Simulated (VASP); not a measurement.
## NdMg2: molecular dynamics

Wanted: temperature and structure of NdMg2 along a short trajectory. The start is a cell from a database of measured crystal structures.

Calculated with VASP 6.6.1; PBEsol, 4f electrons in the core; plane waves and PAW (Nd_3, Mg).

Most raw output is cut from this account.

## 1. The starting structure

It takes space group Fd-3m (No. 227, cubic). The conventional cell has a = 8.671 Å, b = 8.671 Å, c = 8.671 Å, α = 90.00°, β = 90.00°, γ = 90.00°. Nearest to Nd lie 12 Mg at 3.59 Å and 4 Nd at 3.75 Å. Mg has 6 Mg at 3.07 Å and 6 Nd at 3.59 Å nearest. Farther neighbours are not listed.

Coordinates:

```xyz
6
Lattice="0.0000 4.3355 4.3355 4.3355 0.0000 4.3355 4.3355 4.3355 0.0000" Properties=species:S:1:pos:R:3 pbc="T T T"
Nd    6.5032    6.5032    6.5032
Nd    4.3355    4.3355    4.3355
Mg    3.2516    1.0839    3.2516
Mg    3.2516    3.2516    1.0839
Mg    1.0839    3.2516    3.2516
Mg    1.0839    1.0839    1.0839
```

## 2. Relax the host

First cell and atoms are relaxed at a raised cutoff, so that later runs start from this functional's own cell.

The input, INCAR:

```
SYSTEM = NdMg2
PREC = Accurate
ENCUT = 350
EDIFF = 1E-06
NELM = 120
ISMEAR = 1
SIGMA = 0.15
LREAL = .FALSE.
ALGO = Normal
GGA = PS
NBANDS = 21
LORBIT = 11
LWAVE = .FALSE.
LCHARG = .FALSE.
KPAR = 4
IBRION = 2
NSW = 40
ISIF = 3
EDIFFG = -0.02
POTIM = 0.4
```

The input, POSCAR:

```
NdMg2
1.0
    0.0000000000      4.3355000000      4.3355000000
    4.3355000000      0.0000000000      4.3355000000
    4.3355000000      4.3355000000      0.0000000000
Nd Mg
2 4
Direct
    0.7500000000      0.7500000000      0.7500000000
    0.5000000000      0.5000000000      0.5000000000
    0.1250000000      0.6250000000      0.1250000000
    0.1250000000      0.1250000000      0.6250000000
    0.6250000000      0.1250000000      0.1250000000
    0.1250000000      0.1250000000      0.1250000000
```

The input, KPOINTS:

```
Automatic mesh
0
Gamma
5 5 5
0 0 0
```

Potentials, in the order of the species: Nd_3 and Mg (PBE family, release 64).

On the command line:

```sh
$ mpirun -np 4 vasp_std
```

Wall time 18 s (4 MPI ranks of AMD EPYC 9R45, shared host); peak memory 0.92 GiB.

The data set Nd_3 holds the 4f electrons frozen in the core, so no f bands or f moments appear. The k-mesh is coarse for a metal. The PAW data sets were made with PBE, which is usual practice but a small mismatch for other functionals. The run keeps the 48 symmetry operations of its start, so it cannot find a distortion of lower symmetry.

The steps of the relaxation:

```
step  energy less that of the first step (eV)  largest force (eV/Å)  pressure (GPa)  volume (Å³)
   1                                   0.0000                0.0000           -1.30       162.98
   2                                  -0.0212                0.0000           -0.32       158.85
   3                                  -0.0225                0.0000           -0.01       157.65
```

```csv
"conventional cell, symmetrised",before,after,change
a (Å),8.671,8.575,-1.1 %
b (Å),8.671,8.575,-1.1 %
c (Å),8.671,8.575,-1.1 %
volume (Å³/atom),27.16,26.28,-3.3 %
```

The relaxed structure:

```
Nd Mg
1.0
     0.00000    4.28767    4.28767
     4.28767    0.00000    4.28767
     4.28767    4.28767    0.00000
Nd Mg
2 4
Direct
  0.75000 0.75000 0.75000
  0.50000 0.50000 0.50000
  0.12500 0.62500 0.12500
  0.12500 0.12500 0.62500
  0.62500 0.12500 0.12500
  0.12500 0.12500 0.12500
```

Numbers from this step:

* electronic cycles: 30
* electrons: 30
* free energy (TOTEN): -17.78 eV
* energy at zero smearing: -17.79 eV
* Fermi energy: 2.865 eV
* labelled metallic, from the levels on this mesh: yes

The run ended after 3 ionic steps, 0.022 eV below its first step, once forces and stress met EDIFFG = -0.02.

## 3. Molecular dynamics

System of this step: NdMg2. It takes space group Fd-3m (No. 227, cubic). The conventional cell has a = 8.575 Å, b = 8.575 Å, c = 8.575 Å, α = 90.00°, β = 90.00°, γ = 90.00°. Nearest to Nd lie 12 Mg at 3.56 Å and 4 Nd at 3.71 Å. Nearest to Mg lie 6 Mg at 3.03 Å and 6 Nd at 3.56 Å. Farther neighbours are not listed.

Few k-points, a looser threshold and, at fixed cell, a modest cutoff make many steps affordable, at some cost in the accuracy of forces and more in that of pressure. The electronic smearing is set to the highest ionic temperature of the stage, and to no less than 300 K.

The input, INCAR:

```
SYSTEM = NdMg2
PREC = Normal
ENCUT = 220
EDIFF = 1E-04
NELM = 120
ISMEAR = -1
SIGMA = 0.0517
LREAL = Auto
ALGO = VeryFast
GGA = PS
NBANDS = 84
LWAVE = .FALSE.
LCHARG = .FALSE.
NCORE = 4
IBRION = 0
NSW = 150
POTIM = 2
TEBEG = 600
TEEND = 600
ISYM = 0
ISIF = 2
NELMIN = 4
MAXMIX = 40
NBLOCK = 1
RANDOM_SEED = 4983 0 0
NWRITE = 1
MDALGO = 1
ANDERSEN_PROB = 0
```

The input, POSCAR:

```
NdMg2
1.0
    8.5753445526      0.0000000000      0.0000000000
    0.0000000000      8.5753445526      0.0000000000
    0.0000000000      0.0000000000      8.5753445526
Nd Mg
8 16
Direct
    0.7500000000      0.7500000000      0.7500000000
    0.2500000000      0.2500000000      0.7500000000
    0.2500000000      0.7500000000      0.2500000000
    0.7500000000      0.2500000000      0.2500000000
    0.5000000000      0.5000000000      0.5000000000
    0.0000000000      0.0000000000      0.5000000000
    0.0000000000      0.5000000000      0.0000000000
    0.5000000000      0.0000000000      0.0000000000
    0.3750000000      0.1250000000      0.3750000000
    0.8750000000      0.6250000000      0.3750000000
    0.8750000000      0.1250000000      0.8750000000
    0.3750000000      0.6250000000      0.8750000000
    0.3750000000      0.3750000000      0.1250000000
    0.8750000000      0.8750000000      0.1250000000
    0.8750000000      0.3750000000      0.6250000000
    0.3750000000      0.8750000000      0.6250000000
    0.1250000000      0.3750000000      0.3750000000
    0.6250000000      0.8750000000      0.3750000000
    0.6250000000      0.3750000000      0.8750000000
    0.1250000000      0.8750000000      0.8750000000
    0.1250000000      0.1250000000      0.1250000000
    0.6250000000      0.6250000000      0.1250000000
    0.6250000000      0.1250000000      0.6250000000
    0.1250000000      0.6250000000      0.6250000000
```

The input, KPOINTS:

```
Automatic mesh
0
Monkhorst-Pack
2 2 2
0 0 0
```

On the command line:

```sh
$ mpirun -np 4 vasp_std
```

Elapsed: 5.3 min, on 4 MPI ranks; peak memory 0.53 GiB.

The trajectory, sampled:

```csv
time (fs),T (K),potential (meV/atom),conserved (meV/atom)
2.0,600,0.0,0.00
22.0,411,23.5,0.02
42.0,196,50.0,0.04
62.0,259,42.3,-0.01
82.0,340,32.1,-0.04
102.0,317,35.0,-0.06
122.0,286,38.8,-0.08
142.0,239,44.7,-0.08
160.0,243,44.1,-0.09
180.0,283,39.1,-0.11
200.0,247,43.7,-0.09
220.0,249,43.4,-0.10
240.0,389,26.0,-0.14
260.0,456,17.7,-0.18
280.0,345,31.4,-0.08
300.0,316,35.3,0.07
```

Mean square displacement at the end: Nd 0.029 Å², Mg 0.038 Å².

Positions (Å) and forces (eV/Å) at 300.0 fs:

```xyz
24
Lattice="8.575 0.000 0.000 0.000 8.575 0.000 0.000 0.000 8.575" Properties=species:S:1:pos:R:3:forces:R:3 pbc="T T T"
Nd    6.516    6.499    6.351   -0.230    0.059    0.215
Nd    2.194    2.221    6.376   -0.017   -0.337    0.180
Nd    2.235    6.558    2.119   -0.195   -0.164    0.034
Nd    6.573    2.288    2.076   -0.252   -0.205    0.071
Nd    4.145    4.259    4.202    0.034   -0.230    0.320
Nd    0.075    8.407    4.308   -0.264   -0.024    0.103
Nd    8.543    4.326    0.065   -0.238   -0.365    0.149
Nd    4.129    8.434    0.128    0.043   -0.021   -0.151
Mg    3.224    0.969    3.372   -0.078    0.203   -0.395
Mg    7.383    5.273    3.222    0.525    0.179    0.170
Mg    7.428    1.116    7.643    0.024    0.004   -0.387
Mg    2.989    5.242    7.500    0.598    0.265    0.291
Mg    3.294    3.140    1.176   -0.110    0.103   -0.177
Mg    7.346    7.602    1.091    0.155   -0.210    0.232
Mg    7.501    3.118    5.419    0.299    0.431   -0.049
Mg    3.250    7.357    5.335   -0.126    0.209    0.370
Mg    1.124    3.107    3.162   -0.250    0.674    0.627
Mg    5.241    7.317    3.208    0.304    0.366    0.013
Mg    5.223    3.197    7.566    0.311   -0.138   -0.437
Mg    0.938    7.520    7.697    0.379    0.032   -0.415
Mg    1.048    1.228    1.205   -0.013   -0.783   -0.618
Mg    5.444    5.236    1.039   -0.386    0.418   -0.123
Mg    5.542    1.200    5.083   -0.408   -0.531    0.471
Mg    0.992    5.296    5.483   -0.104    0.060   -0.490
```

Numbers from this step:

```
electronic cycles                          : 636
electrons                                  : 120
mean temperature over the second half      : 315.9 K
mean potential energy over the second half : -2.899 eV/atom
drift of conserved energy                  : 0.4451 meV/atom/ps
```

Second half of the stage. Pair distribution g(r) against r; read off at these points:

```csv
r (Å),Mg-Mg,Mg-Nd,Nd-Nd
0.04,0,0,0
0.30,0,0,0
0.64,0,0,0
0.90,0,0,0
1.16,0,0,0
1.41,0,0,0
1.76,0,0,0
2.01,0,0,0
2.27,0,0,0
2.61,0,0,0
2.87,2.99,0,0
3.04,6.85,0,0
3.13,4.39,0.098,0
3.39,0.126,4.25,0.882
3.73,0,4.68,2.53
3.99,0,0.212,0.818
4.24,0,0,0.187
4.59,0,0,0
4.84,0.128,0,0
5.10,1.94,0.042,0
5.27,3.85,0.823,0
5.36,2.90,1.97,0
5.70,0.122,2.72,1.2
5.96,2.28,0.288,3.64
```

From every step, with the plain mean of all displacements taken off; figures from the saved frames alone differ a little. Mean square displacement against time:

```csv
time (fs),Nd (Å²),Mg (Å²)
10,0.0012,0.0057
20,0.0046,0.0198
30,0.0099,0.0355
40,0.0163,0.0459
50,0.0233,0.048
60,0.0301,0.0432
70,0.0365,0.0356
80,0.0424,0.0288
90,0.0477,0.0249
100,0.0527,0.0236
110,0.0575,0.0241
120,0.0621,0.0257
130,0.0664,0.0277
140,0.07,0.0293
150,0.0728,0.0297
160,0.0742,0.0292
170,0.074,0.029
180,0.072,0.0307
190,0.0682,0.0343
200,0.063,0.0383
210,0.0567,0.0402
220,0.05,0.038
230,0.0435,0.0321
240,0.0377,0.0251
250,0.0333,0.0204
260,0.0304,0.0203
270,0.0291,0.0243
280,0.0292,0.0297
290,0.0306,0.0333
```

## 4. Summary of results

```
stage 1 (nve, from 600 K) : mean temperature over the second half 316 K
```

Over the second half of the last stage the temperature averages 316 K (no thermostat; its first frame stands at 600 K). The stage lasts 298 fs, and over its second half the mean square displacements average 0.050 Å² for Nd and 0.030 Å² for Mg. In the last stage all atoms vibrate about fixed places. The run is short and the cell small, so averages carry sampling noise and a crystal can overheat past its melting point. Pair distances beyond half the cell's width count periodic images.

[Lines on the potential files, build, host, timing and source positions are cut from VASP's logs without a mark.]

[Logs are printed without paths, hosts, clocks, repeated set-up lines and the standing remarks that a program may print on its own settings, such as how far it seeks lower states.]

[Hosts, paths, dates, database ids (printed as entryN), source tags and the programs' standing remarks are cut or masked in the printed files.]

[Runs that stopped without an error message from VASP are left out.]
